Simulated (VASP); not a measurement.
# TlI: NMR shieldings

Aim: NMR shielding tensors and field gradients of TlI. The cell is of the CsCl type, one of the forms listed for this formula. The start is a cell from a database of measured crystal structures.

Main program and level: VASP 6.6.1; LDA; plane waves and PAW (Tl_d, I), in the first sound run; inputs show where later runs differ.

The database entry behind the starting cell differs from later determinations by our own check (0.1 to 0.3 % short, probably kX units), so it need not match the best structure at ambient conditions.

## 1. The starting structure

It takes space group Pm-3m (No. 221, cubic). The conventional cell has a = 4.198 Å, b = 4.198 Å, c = 4.198 Å, α = 90.00°, β = 90.00°, γ = 90.00°. Nearest to Tl lie 8 I at 3.64 Å. Nearest to I lie 8 Tl at 3.64 Å. Farther neighbours and most contacts between anions are not listed.

## 2. Ground state

A ground-state run shows first whether the cell has a gap, which the response steps need; its size sets how fine their mesh has to be.

Contents of INCAR:

```
SYSTEM = TlI
PREC = Accurate
ENCUT = 400
EDIFF = 1E-07
NELM = 100
ISMEAR = 0
SIGMA = 0.01
LREAL = .FALSE.
ALGO = Normal
GGA = CA
NBANDS = 16
LORBIT = 11
LWAVE = .FALSE.
LCHARG = .FALSE.
KPAR = 2
```

Contents of POSCAR:

```
TlI
1.0
    4.1980000000      0.0000000000      0.0000000000
    0.0000000000      4.1980000000      0.0000000000
    0.0000000000      0.0000000000      4.1980000000
Tl I
1 1
Direct
    0.0000000000      0.0000000000      0.0000000000
    0.5000000000      0.5000000000      0.5000000000
```

Contents of KPOINTS:

```
Automatic mesh
0
Gamma
5 5 5
0 0 0
```

PAW data sets: Tl_d and I (PBE family, release 64).

Command:

```bash
$ mpirun -np 2 vasp_std
```

The program printed:

```text
[banner, memory and clock lines left out]
running    2 mpi-ranks, on    1 nodes
 distrk:  each k-point on    1 cores,    2 groups
 distr:  one band on    1 cores,    1 groups

 POSCAR found type information on POSCAR TlI
 POSCAR found :  2 types and       2 ions
|                                                                             |
|               ----> ADVICE to this user running VASP <----                  |
|                                                                             |
|     You enforced a specific xc type in the INCAR file but a different       |
|     [... a line on the potential file left out ...]
|     I HOPE YOU KNOW WHAT YOU ARE DOING!                                     |
|                                                                             |

 LDA part: xc-table for (Slater(with rela. corr.)+CA(PZ))
 , standard interpolation
 POSCAR, INCAR and KPOINTS ok, starting setup
 FFT: planning ... GRIDC
 FFT: planning ... GRID_SOFT
 FFT: planning ... GRID
 WAVECAR not read
 entering main loop
       N       E                     dE             d eps       ncg     rms          rms(c)
DAV:   1     0.746098532442E+02    0.74610E+02   -0.80449E+03   328   0.847E+02
DAV:   2    -0.379459984876E+01   -0.78404E+02   -0.76135E+02   408   0.186E+02
DAV:   3    -0.614853513028E+01   -0.23539E+01   -0.23515E+01   368   0.297E+01
DAV:   4    -0.617764017368E+01   -0.29105E-01   -0.29105E-01   488   0.354E+00
DAV:   5    -0.617792065604E+01   -0.28048E-03   -0.28048E-03   392   0.250E-01    0.237E+00
DAV:   6    -0.603524198593E+01    0.14268E+00   -0.23746E-01   328   0.299E+00    0.151E+00
DAV:   7    -0.601753195650E+01    0.17710E-01   -0.94097E-02   352   0.166E+00    0.797E-01
DAV:   8    -0.601696981667E+01    0.56214E-03   -0.11288E-02   344   0.716E-01    0.153E-01
DAV:   9    -0.601668390209E+01    0.28591E-03   -0.14293E-03   376   0.265E-01    0.484E-02
DAV:  10    -0.601669818953E+01   -0.14287E-04   -0.13823E-04   400   0.733E-02    0.205E-02
DAV:  11    -0.601669956099E+01   -0.13715E-05   -0.71170E-06   424   0.156E-02    0.721E-03
DAV:  12    -0.601669953441E+01    0.26579E-07   -0.15049E-06   368   0.515E-03    0.256E-03
DAV:  13    -0.601669951670E+01    0.17706E-07   -0.18793E-07   304   0.289E-03
   1 F= -.60166995E+01 E0= -.60166995E+01  d E =-.108630E-12
```

It took 7.4 s on 2 MPI ranks of Intel Xeon Platinum 8488C (Sapphire Rapids), shared host; peak memory 0.25 GiB.

The logs omit lines about the potential files and the build; timing stands in the text.

OUTCAR, selected parts (step 2):

```text
ion  position               nearest neighbor table
   1  0.000  0.000  0.000-   2 3.64   2 3.64   2 3.64   2 3.64   2 3.64   2 3.64   2 3.64   2 3.64

  LATTYP: Found a simple cubic cell.
 ALAT       =     4.1980000000

 Subroutine GETGRP returns: Found 48 space group operations
 (whereof 48 operations were pure point group operations)

The static configuration has the point symmetry O_h .

 Found     10 irreducible k-points:

   k-points           NKPTS =     10   k-points in BZ     NKDIM =     10   number of bands    NBANDS=     16

   dimension x,y,z NGX =    28 NGY =   28 NGZ =   28
   dimension x,y,z NGXF=    56 NGYF=   56 NGZF=   56

   ENCUT  =  400.0 eV  29.40 Ry    5.42 a.u.   6.85  6.85  6.85*2*pi/ulx,y,z

   NELECT =      20.0000    total number of electrons

 k-points in reciprocal lattice and weights: Automatic mesh
   0.00000000  0.00000000  0.00000000       0.008
   0.20000000  0.00000000  0.00000000       0.048
   0.40000000  0.00000000  0.00000000       0.048
   0.20000000  0.20000000  0.00000000       0.096
   0.40000000  0.20000000  0.00000000       0.192
   0.40000000  0.40000000  0.00000000       0.096
   0.20000000  0.20000000  0.20000000       0.064
   0.40000000  0.20000000  0.20000000       0.192
   0.40000000  0.40000000  0.20000000       0.192
   0.40000000  0.40000000  0.40000000       0.064

 average (electrostatic) potential at core
       1 -85.0744       2 -91.3262

 E-fermi :   3.0864

 k-point     1 :       0.0000    0.0000    0.0000
  band No.  band energies     occupation
    ...
      6      -7.0043      2.00000
      7      -1.4864      2.00000
      8       2.1048      2.00000
      9       2.1048      2.00000
     10       2.1048      2.00000
     11       8.7680      0.00000
     12       8.7680      0.00000
     13       9.4522      0.00000
     14       9.4522      0.00000
     15       9.4522      0.00000
    ...

 k-point     2 :       0.2000    0.0000    0.0000
  band No.  band energies     occupation
    ...
      6      -7.0032      2.00000
      7      -1.8668      2.00000
      8       2.2111      2.00000
      9       2.2985      2.00000
     10       2.2985      2.00000
     11       7.3352      0.00000
     12       8.8214      0.00000
     13       8.8214      0.00000
     14       8.9978      0.00000
     15      10.5335      0.00000
    ...

 k-point     3 :       0.4000    0.0000    0.0000
  band No.  band energies     occupation
    ...
      6      -7.0013      2.00000
      7      -2.4874      2.00000
      8       2.6670      2.00000
      9       2.6670      2.00000
     10       2.8029      2.00000
     11       5.2497      0.00000
     12       7.8457      0.00000
     13       7.8457      0.00000
     14       9.5587      0.00000
     15      12.1210      0.00000
    ...

  Total       -0.9744946     -0.9744946     -0.9744946      0.0000000      0.0000000     -0.0000000
  in kB      -21.1039005    -21.1039005    -21.1039005      0.0000000      0.0000000     -0.0000000
  external PRESSURE =     -21.1039005 kB  Pullay stress =       0.0000000 kB

  energy-cutoff  :      400.00
  volume of cell :       73.98
      direct lattice vectors                 reciprocal lattice vectors
     4.198000000  0.000000000  0.000000000     0.238208671  0.000000000  0.000000000
     0.000000000  4.198000000  0.000000000     0.000000000  0.238208671  0.000000000
     0.000000000  0.000000000  4.198000000     0.000000000  0.000000000  0.238208671

 POSITION                                       TOTAL-FORCE (eV/Angst)
 -----------------------------------------------------------------------------------
      0.00000      0.00000      0.00000         0.000000      0.000000      0.000000
      2.09900      2.09900      2.09900         0.000000      0.000000      0.000000
 -----------------------------------------------------------------------------------
    total drift:                               -0.000000      0.000000      0.000000

  FREE ENERGIE OF THE ION-ELECTRON SYSTEM (eV)
  ---------------------------------------------------
  free  energy   TOTEN  =        -6.0166995167 eV

  energy  without entropy=       -6.0166995167  energy(sigma->0) =       -6.01669952

 total charge
# of ion       s       p       d       tot
------------------------------------------
    1        1.284   0.153   9.658  11.096
    2        1.515   2.743   0.008   4.267
--------------------------------------------------
tot          2.800   2.896   9.666  15.362

[... 3 further parts left out ...]
```

The gap is read on the k-mesh alone, so it is an upper bound where the band edges lie off the mesh. The PAW data sets were made with PBE, though LDA sets exist; this is a small mismatch.

A gap read on the k-mesh alone can miss the band edges.

This step gave:

```yaml
free_energy_toten: -6.017 eV
fermi_energy: 3.086 eV
pressure: -2.110 GPa
gap_on_the_k_mesh: 1.987 eV
least_direct_gap_on_the_k_mesh: 2.447 eV
```

The cell has a gap of 1.99 eV on this mesh and a pressure of -2.1 GPa, which holds the misfit of the given cell and coordinates with this functional, and any error of cutoff, mesh and data sets. Spin-orbit coupling is left out, which can shift or reorder these edges.

(Continued in part 2 of 2.)

[Lines on the potential files, build, host, timing and source positions are cut from VASP's logs without a mark.]

[Logs are printed without paths, hosts, clocks, repeated set-up lines and the standing remarks that a program may print on its own settings, such as how far it seeks lower states.]

[Hosts, paths, dates, database ids (printed as entryN), source tags and the programs' standing remarks are cut or masked in the printed files.]
